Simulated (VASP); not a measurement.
# CaPb (P4/mmm) in VASP: a series of runs

The runs below take CaPb through single point, with PBEsol.

Program: VASP 6.6.1. These are calculated values, not measurements. Logs are shortened: lines on timing, memory, paths and dates and some standing lists are left out, and cuts for length are marked.

## 1. The cell of the first run

It takes space group P4/mmm (No. 123, tetragonal). Conventional cell: a = 3.465 Å, b = 3.465 Å, c = 4.756 Å, α = 90.00°, β = 90.00°, γ = 90.00°. Ca (site symmetry 4/mmm) has 8 Pb at 3.41 Å and 4 Ca at 3.47 Å within 4.5 Å. Within 4.5 Å of Pb (site symmetry 4/mmm) lie 8 Ca at 3.41 Å and 4 Pb at 3.47 Å.

## 2. Single point, PBEsol (28.55 Å³/atom)

The input, INCAR:

```
SYSTEM = CaPb
  PREC = Accurate
  ENCUT = 520
  EDIFF = 1E-7
  ISMEAR = 0
  SIGMA = 0.15
  LREAL = .False.
  LASPH = .True.
  NELM = 100
  ALGO = Fast
  ISIF = 2
  LWAVE = .False.
  LCHARG = .True.
  GGA = PS
  LELF = .True.
  LVHAR = .True.
  NBANDS = 19
```

The input, KPOINTS:

```
regular mesh
0
Gamma
  14 14 12
  0 0 0
```

The input, POSCAR:

```
CaPb
1.0
    3.4651409357      0.0000000000      0.0000000000
    0.0000000000      3.4651409357      0.0000000000
    0.0000000000      0.0000000000      4.7562524484
Ca Pb
1 1
Direct
    0.0000000000      0.0000000000      0.0000000000
    0.5000000000      0.5000000000      0.5000000000
```

Potentials or basis: VASP PAW PBE potentials, release 64 (Ca_sv, Pb_d).

On the command line:

```sh
$ cat potpaw_PBE.64/Ca_sv/POTCAR potpaw_PBE.64/Pb_d/POTCAR > POTCAR
$ mpirun -np 1 vasp_std > vasp.out
```

OUTCAR:

```text
SYSTEM = CaPb
   PREC = Accurate
   ENCUT = 520
   EDIFF = 1E-7
   ISMEAR = 0
   LREAL = .False.
   LASPH = .True.
   NELM = 100
   ISIF = 2
   GGA = PS

 ion  position               nearest neighbor table
   1  0.000  0.000  0.000-   2 3.41   2 3.41   2 3.41   2 3.41   2 3.41   2 3.41   2 3.41   2 3.41

   2  0.500  0.500  0.500-   1 3.41   1 3.41   1 3.41   1 3.41   1 3.41   1 3.41   1 3.41   1 3.41

  LATTYP: Found a simple tetragonal cell.
 ALAT       =     3.4651409357
 C/A-ratio  =     1.3726000000

  Lattice vectors:

 A1 = (   3.4651409357,   0.0000000000,   0.0000000000)
 A2 = (   0.0000000000,   3.4651409357,   0.0000000000)
 A3 = (   0.0000000000,   0.0000000000,   4.7562524484)

Analysis of symmetry for initial positions (statically):
=====================================================================
 Subroutine PRICEL returns:
 Original cell was already a primitive cell.

 Routine SETGRP: Setting up the symmetry group for a
 simple tetragonal supercell.

 Subroutine GETGRP returns: Found 16 space group operations
 (whereof 16 operations were pure point group operations)
 out of a pool of 16 trial point group operations.

The static configuration has the point symmetry D_4h.

Analysis of symmetry for dynamics (positions and initial velocities):
=====================================================================
 Subroutine PRICEL returns:
 Original cell was already a primitive cell.

 Routine SETGRP: Setting up the symmetry group for a
 simple tetragonal supercell.

 Subroutine GETGRP returns: Found 16 space group operations
 (whereof 16 operations were pure point group operations)
 out of a pool of 16 trial point group operations.

The dynamic configuration has the point symmetry D_4h.

 Subroutine INISYM returns: Found 16 space group operations
 (whereof 16 operations are pure point group operations),
 and found     1 'primitive' translations

----------------------------------------------------------------------------------------

                                     Primitive cell

  volume of cell :      57.1093

  direct lattice vectors                    reciprocal lattice vectors
     3.465140936  0.000000000  0.000000000     0.288588551  0.000000000  0.000000000
     0.000000000  3.465140936  0.000000000     0.000000000  0.288588551  0.000000000
     0.000000000  0.000000000  4.756252448     0.000000000  0.000000000  0.210249563

  length of vectors
     3.465140936  3.465140936  4.756252448     0.288588551  0.288588551  0.210249563

  position of ions in fractional coordinates (direct lattice)
     0.000000000  0.000000000  0.000000000
     0.500000000  0.500000000  0.500000000

  ion indices of the primitive-cell ions
   primitive index   ion index
                 1           1
                 2           2

----------------------------------------------------------------------------------------

 KPOINTS: regular mesh

Automatic generation of k-mesh.
 Grid dimensions read from file:
 generate k-points for:   14   14   12

 Generating k-lattice:

  Cartesian coordinates                     Fractional coordinates (reciprocal lattice)
     0.020613468  0.000000000  0.000000000     0.071428571  0.000000000  0.000000000
     0.000000000  0.020613468  0.000000000     0.000000000  0.071428571  0.000000000
     0.000000000  0.000000000  0.017520797     0.000000000  0.000000000  0.083333333

  Length of vectors
     0.020613468  0.020613468  0.017520797

  Shift w.r.t. Gamma in fractional coordinates (k-lattice)
     0.000000000  0.000000000  0.000000000

 Subroutine IBZKPT returns following result:
 ===========================================

 Found    252 irreducible k-points:

 Following reciprocal coordinates:
            Coordinates               Weight
  0.000000  0.000000  0.000000      1.000000
  0.071429  0.000000  0.000000      4.000000
  0.142857  0.000000  0.000000      4.000000
  0.214286  0.000000  0.000000      4.000000
  0.285714  0.000000  0.000000      4.000000
  0.357143  0.000000  0.000000      4.000000
[... 16 lines left out ...]
  0.285714  0.214286  0.000000      8.000000
  0.357143  0.214286  0.000000      8.000000
 [... further k-points ...]
   k-points           NKPTS =    252   k-points in BZ     NKDIM =    252   number of bands    NBANDS=     19
   number of dos      NEDOS =    301   number of ions     NIONS =      2
   total plane-waves  NPLWV =  28224
   dimension x,y,z NGX =    28 NGY =   28 NGZ =   36
   dimension x,y,z NGXF=    56 NGYF=   56 NGZF=   72
   ions per type =               1   1
   NGX,Y,Z   is equivalent  to a cutoff of  13.43, 13.43, 12.58 a.u.
   NGXF,Y,Z  is equivalent  to a cutoff of  26.87, 26.87, 25.17 a.u.
 SYSTEM =  CaPb
   PREC   = accura    normal or accurate (medium, high low for compatibility)
   ISTART =      0    job   : 0-new  1-cont  2-samecut
   ICHARG =      2    charge: 1-file 2-atom 10-const
   ISPIN  =      1    spin polarized calculation?
   LNONCOLLINEAR =      F non collinear calculations
   LSORBIT =      F    spin-orbit coupling
   LASPH  =      T    aspherical Exc in radial PAW
   ENCUT  =  520.0 eV  38.22 Ry    6.18 a.u.   6.44  6.44  8.84*2*pi/ulx,y,z
   NELM   =    100;   NELMIN=  2; NELMDL= -5     # of ELM steps
   EDIFF  = 0.1E-06   stopping-criterion for ELM
   LREAL  =      F    real-space projection
   EDIFFG = 0.1E-05   stopping-criterion for IOM
   NSW    =      0    number of steps for IOM
   IBRION =     -1    ionic relax: 0-MD 1-quasi-New 2-CG
   NFREE  =      0    steps in history (QN), initial steepest desc. (CG)
   ISIF   =      2    stress and relaxation
   ISYM   =      2    0-nonsym 1-usesym 2-fastsym
   POTIM  = 0.5000    time-step for ionic-motion
   TEBEG  =    0.0;   TEEND  =   0.0 temperature during run
   PSTRESS=    0.0 pullay stress
   NELECT =      24.0000    total number of electrons
   NUPDOWN=      -1.0000    fix difference up-down
   EMIN   =  10.00;   EMAX   =-10.00  energy-range for DOS
   EFERMI =   0.00;   METHOD = LEGACY
   ISMEAR =     0;   SIGMA  =   0.15  broadening in eV -4-tet -1-fermi 0-gaus
   EFERMI_NEDOS =   21; number of points for ismear=-14 and -15
   IALGO  =     68    algorithm
   IMIX   =      4    mixing-type and parameters
     AMIX     =   0.40;   BMIX     =  1.00
     AMIX_MAG =   1.60;   BMIX_MAG =  1.00
  volume/ion in A,a.u.               =      28.55       192.70
  Fermi-wavevector in a.u.,A,eV,Ry     =   1.226242  2.317262 20.458680  1.503671
  Thomas-Fermi vector in A             =   2.361251
   LORBIT       =      0    0 simple, 1 ext, 2 COOP (PROOUT), +10 PAW based schemes
   GGA     = PS    functional components
   LHFCALC =     F    Hartree Fock is set to
   AEXX    =    0.0000 exact exchange contribution
   IVDW    =     0    specifies the selected vdW correction
   LEPSILON=     F    determine dielectric tensor
   LRPA    =     F    only Hartree local field effects (RPA)
 non-spin polarized calculation
 RMM-DIIS sequential band-by-band and
 Gauss-broadening in eV      SIGMA  =   0.15
  energy-cutoff  :      520.00
  volume of cell :       57.11
 maximum number of plane-waves:      1562
 NGX is ok and might be reduce to    28
   NGX = 13   NGY = 13   NGZ = 17

 number of electron      23.9999995 magnetization

 Free energy of the ion-electron system (eV)
  ---------------------------------------------------
  ext. energy  EPLUGINS =         0.00000000
  ---------------------------------------------------
  free energy    TOTEN  =        -7.24320214 eV

  energy without entropy =       -7.23262229  energy(sigma->0) =       -7.23791222

 E-fermi :   5.6463     XC(G=0):  -9.8629

 val. band max:        5.6377987315   @ k =   0.2857   0.2857   0.5000
 cond. band min:       5.6478352769   @ k =   0.2143   0.2143   0.1667
 fundamental gap:      0.0100365454
 Fermi energy:         5.6462892400

 k-point     1 :       0.0000    0.0000    0.0000
  band No.  band energies     occupation
      1     -35.7070      2.00000
      2     -16.7818      2.00000
      3     -16.7155      2.00000
      4     -16.7155      2.00000
      5     -11.0971      2.00000
      6     -10.9066      2.00000
[... 11 lines left out ...]
     18       9.6470      0.00000
     19      10.2675      0.00000

 k-point     2 :       0.0714    0.0000    0.0000
  band No.  band energies     occupation
      1     -35.7059      2.00000
      2     -16.7804      2.00000
      3     -16.7291      2.00000
      4     -16.7144      2.00000
      5     -11.0872      2.00000
      6     -10.9016      2.00000
[... 11 lines left out ...]
     18      10.3798      0.00000
     19      10.3831      0.00000

 k-point     3 :       0.1429    0.0000    0.0000
  band No.  band energies     occupation
      1     -35.7027      2.00000
      2     -16.7767      2.00000
      3     -16.7667      2.00000
      4     -16.7114      2.00000
      5     -11.0619      2.00000
      6     -10.8851      2.00000
[... 11 lines left out ...]
     18      10.6657      0.00000
     19      10.8478      0.00000

 k-point     4 :       0.2143    0.0000    0.0000
  band No.  band energies     occupation
      1     -35.6980      2.00000
      2     -16.8206      2.00000
      3     -16.7713      2.00000
      4     -16.7069      2.00000
      5     -11.0320      2.00000
      6     -10.8549      2.00000
[... 11 lines left out ...]
     18      11.0687      0.00000
     19      11.0760      0.00000

 k-point     5 :       0.2857    0.0000    0.0000
  band No.  band energies     occupation
      1     -35.6929      2.00000
      2     -16.8797      2.00000
      3     -16.7653      2.00000
      4     -16.7020      2.00000
      5     -11.0075      2.00000
      6     -10.8621      2.00000
[... 11 lines left out ...]
     18      11.1482      0.00000
     19      11.5836      0.00000
[... 334 lines left out ...]
      2     -16.9733      2.00000
      3     -16.7481      2.00000
      4     -16.7404      2.00000
      5     -10.9249      2.00000
      6     -10.9040      2.00000
[... 11 lines left out ...]
     18      11.5317      0.00000
     19      11.6417      0.00000

 k-point    22 :       0.2143    0.2143    0.0000
  band No.  band energies     occupation
      1     -35.6891      2.00000
      2     -16.8142      2.00000
      3     -16.8034      2.00000
      4     -16.7596      2.00000
      5     -10.9345      2.00000
      6     -10.8677      2.00000
[... 11 lines left out ...]
     18      10.5527      0.00000
     19      12.0799      0.00000

 k-point    23 :       0.2857    0.2143    0.0000
  band No.  band energies     occupation
      1     -35.6840      2.00000
      2     -16.8666      2.00000
      3     -16.8016      2.00000
      4     -16.7528      2.00000
      5     -10.8959      2.00000
      6     -10.8901      2.00000
[... 11 lines left out ...]
     18      10.7742      0.00000
     19      12.0020      0.00000

 k-point    24 :       0.3571    0.2143    0.0000
  band No.  band energies     occupation
      1     -35.6794      2.00000
      2     -16.9174      2.00000
      3     -16.7957      2.00000
      4     -16.7468      2.00000
      5     -10.9110      2.00000
      6     -10.8824      2.00000
[... 11 lines left out ...]
     18      10.9349      0.00000
     19      11.7560      0.00000

 [... further k-points ...]

------------------------ aborting loop because EDIFF is reached ----------------------------------------

  FORCE on cell =-STRESS in cart. coord.  units (eV):
  Direction    XX          YY          ZZ          XY          YZ          ZX
  --------------------------------------------------------------------------------------
  -------------------------------------------------------------------------------------
  Total        0.4257550      0.4257550     -0.9319534      0.0000000      0.0000000      0.0000000
  in kB       11.9443816     11.9443816    -26.1455685      0.0000000      0.0000000      0.0000000
  external PRESSURE =      -0.7522684 kB  Pullay stress =       0.0000000 kB

 VOLUME and BASIS-vectors are now :
 -----------------------------------------------------------------------------
  energy-cutoff  :      520.00
  volume of cell :       57.11
      direct lattice vectors                 reciprocal lattice vectors
     3.465140936  0.000000000  0.000000000     0.288588551  0.000000000  0.000000000
     0.000000000  3.465140936  0.000000000     0.000000000  0.288588551  0.000000000
     0.000000000  0.000000000  4.756252448     0.000000000  0.000000000  0.210249563

 POSITION                                       TOTAL-FORCE (eV/Angst)
 -----------------------------------------------------------------------------------
      0.00000      0.00000      0.00000         0.000000      0.000000      0.000000
      1.73257      1.73257      2.37813         0.000000      0.000000      0.000000
 -----------------------------------------------------------------------------------
    total drift:                                0.000000      0.000000      0.000000

  FREE ENERGIE OF THE ION-ELECTRON SYSTEM (eV)
  ---------------------------------------------------
  free  energy   TOTEN  =        -7.2432021445 eV

  energy  without entropy=       -7.2326222881  energy(sigma->0) =       -7.23791222
```

It took 4.5 min on 1 thread of AMD EPYC 9R45 (Zen 5), shared host; peak memory 0.36 GiB.

What came out:

```
Free energy            : -7.2432 eV
Pressure               : -0.1 GPa
Band gap on the k mesh : zero (bands 12 and 13 overlap by 2.91 eV)
```

Caveat: the PAW data sets were made with another functional, which shifts forces and pressure a little; spin-orbit coupling is left out, which moves the levels of the heavy elements.

## 3. Single point, PBEsol (30.84 Å³/atom)

This run uses another cell than the first one, of 30.84 Å³/atom.

The input, INCAR:

```
  ALGO = Fast
  EDIFF = 1E-6
  ENCUT = 520
  GGA = PS
  ISIF = 2
  ISMEAR = 0
  LASPH = T
  LCHARG = T
  LELF = T
  LREAL = F
  LVHAR = T
  LWAVE = F
  NBANDS = 19
  NELM = 60
  PREC = Accurate
  SIGMA = 0.15
```

The input, KPOINTS:

```
k-points
0
Gamma
  14 14 12
```

The input, POSCAR:

```
CaPb
1.0
    3.6191314351      0.0000000000      0.0000000000
    0.0000000000      3.6191314351      0.0000000000
    0.0000000000      0.0000000000      4.7089228109
Ca Pb
1 1
Direct
    0.0000000000      0.0000000000      0.0000000000
    0.5000000000      0.5000000000      0.5000000000
```

Potentials or basis: VASP PAW PBE potentials, release 64 (Ca_sv, Pb_d).

On the command line:

```sh
$ cat potpaw_PBE.64/Ca_sv/POTCAR potpaw_PBE.64/Pb_d/POTCAR > POTCAR
$ mpirun -np 1 vasp_std > vasp.out
```

OUTCAR:

```text
EDIFF = 1E-6
   ENCUT = 520
   GGA = PS
   ISIF = 2
   ISMEAR = 0
   LASPH = T
   LREAL = F
   NELM = 60
   PREC = Accurate

 ion  position               nearest neighbor table
   1  0.000  0.000  0.000-   2 3.48   2 3.48   2 3.48   2 3.48   2 3.48   2 3.48   2 3.48   2 3.48

   2  0.500  0.500  0.500-   1 3.48   1 3.48   1 3.48   1 3.48   1 3.48   1 3.48   1 3.48   1 3.48

  LATTYP: Found a simple tetragonal cell.
 ALAT       =     3.6191314351
 C/A-ratio  =     1.3011195905

[... 718 lines left out ...]

------------------------ aborting loop because EDIFF is reached ----------------------------------------

  FORCE on cell =-STRESS in cart. coord.  units (eV):
  Direction    XX          YY          ZZ          XY          YZ          ZX
  --------------------------------------------------------------------------------------
  -------------------------------------------------------------------------------------
  Total       -0.8127575     -0.8127575     -1.2540718      0.0000000      0.0000000     -0.0000000
  in kB      -21.1125797    -21.1125797    -32.5763697      0.0000000      0.0000000     -0.0000000
  external PRESSURE =     -24.9338431 kB  Pullay stress =       0.0000000 kB

 VOLUME and BASIS-vectors are now :
 -----------------------------------------------------------------------------
  energy-cutoff  :      520.00
  volume of cell :       61.68
      direct lattice vectors                 reciprocal lattice vectors
     3.619131435  0.000000000  0.000000000     0.276309390  0.000000000  0.000000000
     0.000000000  3.619131435  0.000000000     0.000000000  0.276309390  0.000000000
     0.000000000  0.000000000  4.708922811     0.000000000  0.000000000  0.212362793

 POSITION                                       TOTAL-FORCE (eV/Angst)
 -----------------------------------------------------------------------------------
      0.00000      0.00000      0.00000         0.000000      0.000000      0.000000
      1.80957      1.80957      2.35446         0.000000      0.000000      0.000000
 -----------------------------------------------------------------------------------
    total drift:                                0.000000      0.000000      0.000000

  FREE ENERGIE OF THE ION-ELECTRON SYSTEM (eV)
  ---------------------------------------------------
  free  energy   TOTEN  =        -7.2374708179 eV

  energy  without entropy=       -7.2263080777  energy(sigma->0) =       -7.23188945
```

It took 3.1 min on 1 thread of Intel Xeon 6975P-C (Granite Rapids), shared host; peak memory 0.41 GiB.

Results:

* Free energy: -7.2375 eV
* Pressure: -2.5 GPa
* Band gap on the k mesh: zero (bands 12 and 13 overlap by 2.89 eV)

Caveat: the PAW data sets were made with another functional, which shifts forces and pressure a little; spin-orbit coupling is left out, which moves the levels of the heavy elements.

(Part 1 of 2 ends here.)
